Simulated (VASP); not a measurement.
# CdCu3 (Pm-3m) in VASP: notebook

The runs below take CdCu3 through single point, relaxation of cell and atoms, with LDA, BLYP+D3(BJ), PBEsol+D3(BJ).

Program: VASP 6.6.1. These are calculated values, not measurements. Logs are shortened: lines on timing, memory, paths and dates and some standing lists are left out, and cuts for length are marked.

## Step 1: The cell of the first run

It takes space group Pm-3m (No. 221, cubic). Conventional cell: a = 3.711 Å, b = 3.711 Å, c = 3.711 Å, α = 90.00°, β = 90.00°, γ = 90.00°. Cd (site symmetry m-3m) has 12 Cu at 2.62 Å within 3.5 Å. Within 3.5 Å of Cu (site symmetry 4/mmm) lie 4 Cd at 2.62 Å and 8 Cu at 2.62 Å.

## Step 2: Single point, LDA

File INCAR:

```
SYSTEM = CdCu3
ALGO = Normal ; EDIFF = 1E-6
ENCUT = 820 ; GGA = CA
GGA_COMPAT = .False. ; ISIF = 2
ISMEAR = -1 ; LASPH = .True.
LCHARG = .False. ; LREAL = .False.
LWAVE = .False. ; NBANDS = 46
NELM = 120 ; PREC = Accurate
SIGMA = 0.15
```

File KPOINTS:

```
k-points
0
Gamma
  6 6 6
  0 0 0
```

File POSCAR:

```
CdCu3
1.0
    3.7105553760      0.0000000000      0.0000000000
    0.0000000000      3.7105553760      0.0000000000
    0.0000000000      0.0000000000      3.7105553760
Cd Cu
1 3
Direct
    0.0000000000      0.0000000000      0.0000000000
    0.0000000000      0.5000000000      0.5000000000
    0.5000000000      0.0000000000      0.5000000000
    0.5000000000      0.5000000000      0.0000000000
```

Potentials or basis: VASP PAW LDA potentials, release 64 (Cd_sv_GW, Cu_sv_GW).

Run with:

```bash
> cat potpaw_LDA.64/Cd_sv_GW/POTCAR potpaw_LDA.64/Cu_sv_GW/POTCAR > POTCAR
> mpirun -np 1 vasp_std > vasp.out
```

OUTCAR:

```text
SYSTEM = CdCu3
   EDIFF = 1E-6
   ENCUT = 820
   GGA = CA
   ISIF = 2
   ISMEAR = -1
   LASPH = .True.
   LREAL = .False.
   NELM = 120
   PREC = Accurate

 ion  position               nearest neighbor table
   1  0.000  0.000  0.000-   2 2.62   3 2.62   4 2.62   2 2.62   3 2.62   2 2.62   4 2.62   2 2.62
                             3 2.62   4 2.62   3 2.62   4 2.62
   2  0.000  0.500  0.500-   1 2.62   3 2.62   4 2.62   1 2.62   4 2.62   1 2.62   3 2.62   1 2.62
                             3 2.62   4 2.62   4 2.62   3 2.62
   3  0.500  0.000  0.500-   1 2.62   2 2.62   4 2.62   1 2.62   4 2.62   2 2.62   4 2.62   4 2.62
                             1 2.62   2 2.62   1 2.62   2 2.62
   4  0.500  0.500  0.000-   1 2.62   2 2.62   3 2.62   2 2.62   3 2.62   1 2.62   3 2.62   3 2.62
                             1 2.62   2 2.62   2 2.62   1 2.62

  LATTYP: Found a simple cubic cell.
 ALAT       =     3.7105553760

  Lattice vectors:

 A1 = (   3.7105553760,   0.0000000000,   0.0000000000)
 A2 = (   0.0000000000,   3.7105553760,   0.0000000000)
 A3 = (   0.0000000000,   0.0000000000,   3.7105553760)

Analysis of symmetry for initial positions (statically):
=====================================================================
 Subroutine PRICEL returns:
 Original cell was already a primitive cell.

 Routine SETGRP: Setting up the symmetry group for a
 simple cubic supercell.

 Subroutine GETGRP returns: Found 48 space group operations
 (whereof 48 operations were pure point group operations)
 out of a pool of 48 trial point group operations.

The static configuration has the point symmetry O_h .

Analysis of symmetry for dynamics (positions and initial velocities):
=====================================================================
 Subroutine PRICEL returns:
 Original cell was already a primitive cell.

 Routine SETGRP: Setting up the symmetry group for a
 simple cubic supercell.

 Subroutine GETGRP returns: Found 48 space group operations
 (whereof 48 operations were pure point group operations)
 out of a pool of 48 trial point group operations.

The dynamic configuration has the point symmetry O_h .

 Subroutine INISYM returns: Found 48 space group operations
 (whereof 48 operations are pure point group operations),
 and found     1 'primitive' translations

----------------------------------------------------------------------------------------

                                     Primitive cell

  volume of cell :      51.0877

  direct lattice vectors                    reciprocal lattice vectors
     3.710555376  0.000000000  0.000000000     0.269501435  0.000000000  0.000000000
     0.000000000  3.710555376  0.000000000     0.000000000  0.269501435  0.000000000
     0.000000000  0.000000000  3.710555376     0.000000000  0.000000000  0.269501435

  length of vectors
     3.710555376  3.710555376  3.710555376     0.269501435  0.269501435  0.269501435

  position of ions in fractional coordinates (direct lattice)
     0.000000000  0.000000000  0.000000000
     0.000000000  0.500000000  0.500000000
     0.500000000  0.000000000  0.500000000
     0.500000000  0.500000000  0.000000000

  ion indices of the primitive-cell ions
   primitive index   ion index
                 1           1
                 2           2
                 3           3
                 4           4

----------------------------------------------------------------------------------------

 KPOINTS: k-points

Automatic generation of k-mesh.
 Grid dimensions read from file:
 generate k-points for:    6    6    6

 Generating k-lattice:

  Cartesian coordinates                     Fractional coordinates (reciprocal lattice)
     0.044916906  0.000000000  0.000000000     0.166666667  0.000000000  0.000000000
     0.000000000  0.044916906  0.000000000     0.000000000  0.166666667  0.000000000
     0.000000000  0.000000000  0.044916906     0.000000000  0.000000000  0.166666667

  Length of vectors
     0.044916906  0.044916906  0.044916906

  Shift w.r.t. Gamma in fractional coordinates (k-lattice)
     0.000000000  0.000000000  0.000000000

 Subroutine IBZKPT returns following result:
 ===========================================

 Found     20 irreducible k-points:

 Following reciprocal coordinates:
            Coordinates               Weight
  0.000000  0.000000  0.000000      1.000000
  0.166667  0.000000  0.000000      6.000000
  0.333333  0.000000  0.000000      6.000000
  0.500000  0.000000  0.000000      3.000000
  0.166667  0.166667  0.000000     12.000000
  0.333333  0.166667  0.000000     24.000000
[... 12 lines left out ...]
  0.500000  0.500000  0.333333      6.000000
  0.500000  0.500000  0.500000      1.000000
   k-points           NKPTS =     20   k-points in BZ     NKDIM =     20   number of bands    NBANDS=     46
   number of dos      NEDOS =    301   number of ions     NIONS =      4
   total plane-waves  NPLWV =  46656
   dimension x,y,z NGX =    36 NGY =   36 NGZ =   36
   dimension x,y,z NGXF=    72 NGYF=   72 NGZF=   72
   ions per type =               1   3
   NGX,Y,Z   is equivalent  to a cutoff of  16.13, 16.13, 16.13 a.u.
   NGXF,Y,Z  is equivalent  to a cutoff of  32.26, 32.26, 32.26 a.u.
 SYSTEM =  CdCu3
   PREC   = accura    normal or accurate (medium, high low for compatibility)
   ISTART =      0    job   : 0-new  1-cont  2-samecut
   ICHARG =      2    charge: 1-file 2-atom 10-const
   ISPIN  =      1    spin polarized calculation?
   LNONCOLLINEAR =      F non collinear calculations
   LSORBIT =      F    spin-orbit coupling
   LASPH  =      T    aspherical Exc in radial PAW
   ENCUT  =  820.0 eV  60.27 Ry    7.76 a.u.   8.66  8.66  8.66*2*pi/ulx,y,z
   NELM   =    120;   NELMIN=  2; NELMDL= -5     # of ELM steps
   EDIFF  = 0.1E-05   stopping-criterion for ELM
   LREAL  =      F    real-space projection
   EDIFFG = 0.1E-04   stopping-criterion for IOM
   NSW    =      0    number of steps for IOM
   IBRION =     -1    ionic relax: 0-MD 1-quasi-New 2-CG
   NFREE  =      0    steps in history (QN), initial steepest desc. (CG)
   ISIF   =      2    stress and relaxation
   ISYM   =      2    0-nonsym 1-usesym 2-fastsym
   POTIM  = 0.5000    time-step for ionic-motion
   TEBEG  =    0.0;   TEEND  =   0.0 temperature during run
   PSTRESS=    0.0 pullay stress
   NELECT =      77.0000    total number of electrons
   NUPDOWN=      -1.0000    fix difference up-down
   EMIN   =  10.00;   EMAX   =-10.00  energy-range for DOS
   EFERMI =   0.00;   METHOD = LEGACY
   ISMEAR =    -1;   SIGMA  =   0.15  broadening in eV -4-tet -1-fermi 0-gaus
   EFERMI_NEDOS =   21; number of points for ismear=-14 and -15
   IALGO  =     38    algorithm
   IMIX   =      4    mixing-type and parameters
     AMIX     =   0.40;   BMIX     =  1.00
     AMIX_MAG =   1.60;   BMIX_MAG =  1.00
  volume/ion in A,a.u.               =      12.77        86.19
  Fermi-wavevector in a.u.,A,eV,Ry     =   1.877008  3.547031 47.935496  3.523160
  Thomas-Fermi vector in A             =   2.921373
   LORBIT       =      0    0 simple, 1 ext, 2 COOP (PROOUT), +10 PAW based schemes
   GGA     = CA    functional components
   LHFCALC =     F    Hartree Fock is set to
   AEXX    =    0.0000 exact exchange contribution
   IVDW    =     0    specifies the selected vdW correction
   LEPSILON=     F    determine dielectric tensor
   LRPA    =     F    only Hartree local field effects (RPA)
 non-spin polarized calculation
  energy-cutoff  :      820.00
  volume of cell :       51.09
 maximum number of plane-waves:      2800
 NGX is ok and might be reduce to    36
   NGX = 17   NGY = 17   NGZ = 17

 number of electron      77.0000059 magnetization

 Free energy of the ion-electron system (eV)
  ---------------------------------------------------
  ext. energy  EPLUGINS =         0.00000000
  ---------------------------------------------------
  free energy    TOTEN  =       -15.88720193 eV

  energy without entropy =      -15.79874939  energy(sigma->0) =      -15.84297566

 E-fermi :   8.0991     XC(G=0): -13.7512

 val. band max:        7.9137626672   @ k =   0.5000   0.3333   0.3333
 cond. band min:       8.1207322357   @ k =   0.5000   0.3333   0.3333
 fundamental gap:      0.2069695684
 Fermi energy:         8.0991164880

 k-point     1 :       0.0000    0.0000    0.0000
  band No.  band energies     occupation
      1    -103.6851      2.00000
      2    -103.6750      2.00000
      3    -103.6750      2.00000
      4     -94.2586      2.00000
      5     -61.6810      2.00000
      6     -61.6810      2.00000
[... 38 lines left out ...]
     45      18.9495      0.00000
     46      19.9130      0.00000

 k-point     2 :       0.1667    0.0000    0.0000
  band No.  band energies     occupation
      1    -103.6843      2.00000
      2    -103.6754      2.00000
      3    -103.6749      2.00000
      4     -94.2585      2.00000
      5     -61.6793      2.00000
      6     -61.6793      2.00000
[... 38 lines left out ...]
     45      17.9816      0.00000
     46      18.0960      0.00000

 k-point     3 :       0.3333    0.0000    0.0000
  band No.  band energies     occupation
      1    -103.6828      2.00000
      2    -103.6770      2.00000
      3    -103.6749      2.00000
      4     -94.2585      2.00000
      5     -61.6754      2.00000
      6     -61.6754      2.00000
[... 38 lines left out ...]
     45      16.4487      0.00000
     46      16.9183      0.00000

 k-point     4 :       0.5000    0.0000    0.0000
  band No.  band energies     occupation
      1    -103.6815      2.00000
      2    -103.6782      2.00000
      3    -103.6748      2.00000
      4     -94.2585      2.00000
      5     -61.6723      2.00000
      6     -61.6723      2.00000
[... 724 lines left out ...]
     45      23.0490      0.00000
     46      23.4129      0.00000

 k-point    19 :       0.5000    0.5000    0.3333
  band No.  band energies     occupation
      1    -103.6781      2.00000
      2    -103.6781      2.00000
      3    -103.6781      2.00000
      4     -94.2584      2.00000
      5     -61.6913      2.00000
      6     -61.6882      2.00000
[... 38 lines left out ...]
     45      24.3185      0.00000
     46      24.7656      0.00000

 k-point    20 :       0.5000    0.5000    0.5000
  band No.  band energies     occupation
      1    -103.6784      2.00000
      2    -103.6784      2.00000
      3    -103.6784      2.00000
      4     -94.2585      2.00000
      5     -61.6917      2.00000
      6     -61.6917      2.00000
[... 38 lines left out ...]
     45      26.3373      0.00000
     46      26.6031      0.00000

------------------------ aborting loop because EDIFF is reached ----------------------------------------

  FORCE on cell =-STRESS in cart. coord.  units (eV):
  Direction    XX          YY          ZZ          XY          YZ          ZX
  --------------------------------------------------------------------------------------
  -------------------------------------------------------------------------------------
  Total       -0.0430884     -0.0430884     -0.0430884      0.0000000      0.0000000     -0.0000000
  in kB       -1.3513060     -1.3513060     -1.3513060      0.0000000      0.0000000     -0.0000000
  external PRESSURE =      -1.3513060 kB  Pullay stress =       0.0000000 kB

 VOLUME and BASIS-vectors are now :
 -----------------------------------------------------------------------------
  energy-cutoff  :      820.00
  volume of cell :       51.09
      direct lattice vectors                 reciprocal lattice vectors
     3.710555376  0.000000000  0.000000000     0.269501435  0.000000000  0.000000000
     0.000000000  3.710555376  0.000000000     0.000000000  0.269501435  0.000000000
     0.000000000  0.000000000  3.710555376     0.000000000  0.000000000  0.269501435

 POSITION                                       TOTAL-FORCE (eV/Angst)
 -----------------------------------------------------------------------------------
      0.00000      0.00000      0.00000         0.000000      0.000000      0.000000
      0.00000      1.85528      1.85528         0.000000      0.000000      0.000000
      1.85528      0.00000      1.85528         0.000000      0.000000      0.000000
      1.85528      1.85528      0.00000         0.000000      0.000000      0.000000
 -----------------------------------------------------------------------------------
    total drift:                                0.000000      0.000000      0.000000

  FREE ENERGIE OF THE ION-ELECTRON SYSTEM (eV)
  ---------------------------------------------------
  free  energy   TOTEN  =       -15.8872019289 eV

  energy  without entropy=      -15.7987493937  energy(sigma->0) =      -15.84297566
```

Wall time 99 s (1 thread of Intel Xeon Platinum 8259CL at 2.50GHz (Skylake/Cascade Lake), shared host); peak memory 0.24 GiB.

Results:

- Free energy: -15.8872 eV
- Pressure: -0.1 GPa
- Band gap on the k mesh: zero (an odd number of electrons rules out a gap without spin polarisation)

## Step 3: Relaxation of cell and atoms, LDA

This run uses another cell than the first one, of 14.00 Å³/atom.

File INCAR:

```
SYSTEM = CdCu3
ALGO = Normal
EDIFF = 1E-7
EDIFFG = -0.01
ENCUT = 820
GGA = CA
GGA_COMPAT = .False.
IBRION = 2
ISIF = 3
ISMEAR = -1
LASPH = .True.
LCHARG = .False.
LREAL = .False.
LWAVE = .False.
NELM = 120
NELMIN = 4
NSW = 80
PREC = Accurate
SIGMA = 0.15
```

KPOINTS is that of step 2.

File POSCAR:

```
CdCu3
1.0
    3.8257010000      0.0000000000      0.0000000000
    0.0000000000      3.8257010000      0.0000000000
    0.0000000000      0.0000000000      3.8257010000
Cd Cu
1 3
Direct
    0.0000000000      0.0000000000      0.0000000000
    0.0000000000      0.5000000000      0.5000000000
    0.5000000000      0.0000000000      0.5000000000
    0.5000000000      0.5000000000      0.0000000000
```

Potentials or basis: VASP PAW LDA potentials, release 64 (Cd_sv_GW, Cu_sv_GW).

Run with:

```bash
> cat potpaw_LDA.64/Cd_sv_GW/POTCAR potpaw_LDA.64/Cu_sv_GW/POTCAR > POTCAR
> mpirun -np 1 vasp_std > vasp.out
```

Run time: 5 min. Hardware: 1 thread of Intel Xeon Platinum 8375C at 2.90GHz (Ice Lake), shared host; peak memory 0.25 GiB.

The run converged. Its results:

* Free energy: -15.9117 eV
* Relaxed volume: 12.76 Å³/atom
* Relaxed cell: a = 3.710 Å, b = 3.710 Å, c = 3.710 Å, α = 90.00°, β = 90.00°, γ = 90.00°
* Space group after relaxing (to 0.1 Å): Pm-3m (No. 221)
* Energy gained by relaxing: 48.3 meV/atom
* Ionic steps: 4
* Pressure after relaxing: 0.1 GPa
* Band gap on the k mesh: zero (an odd number of electrons rules out a gap without spin polarisation)

Step by step:
```csv
step,energy change (eV),largest force (eV/Å),pressure (GPa),volume (Å³)
1,0.0000,0.0000,-11.65,55.99
2,-0.0973,0.0000,10.79,48.14
3,-0.1932,0.0000,-0.18,51.15
4,-0.1932,0.0000,0.11,51.06
```

Final structure:
```yaml
crystal:
  lattice:
    - [3.70980, 0.00000, 0.00000]
    - [0.00000, 3.70980, 0.00000]
    - [0.00000, 0.00000, 3.70980]
  atoms:
    - { symbol: Cd, position: [0.00000, 0.00000, 0.00000] }
    - { symbol: Cu, position: [0.00000, 0.50000, 0.50000] }
    - { symbol: Cu, position: [0.50000, 0.00000, 0.50000] }
    - { symbol: Cu, position: [0.50000, 0.50000, 0.00000] }
```

Levels at points of the mesh, in eV from the Fermi level:
```csv
k point,band 35,band 36,band 37,band 38,band 39,band 40,band 41,band 42
"(0.00, 0.00, 0.00)",-1.91,-1.91,-1.91,0.51,0.51,0.51,5.96,5.96
"(0.50, 0.00, 0.00)",-2.71,-2.69,-2.32,-1.91,4.98,4.98,5.31,5.31
"(0.50, 0.50, 0.00)",-2.69,-2.57,-1.62,-1.45,-0.97,-0.97,8.45,8.64
"(0.50, 0.50, 0.50)",-2.07,-2.07,-1.98,-1.98,-1.98,-1.39,2.50,2.69
```

(Part 1 of 2 ends here.)

The gap in the log of VASP goes by the Fermi energy; the results here count the filled bands.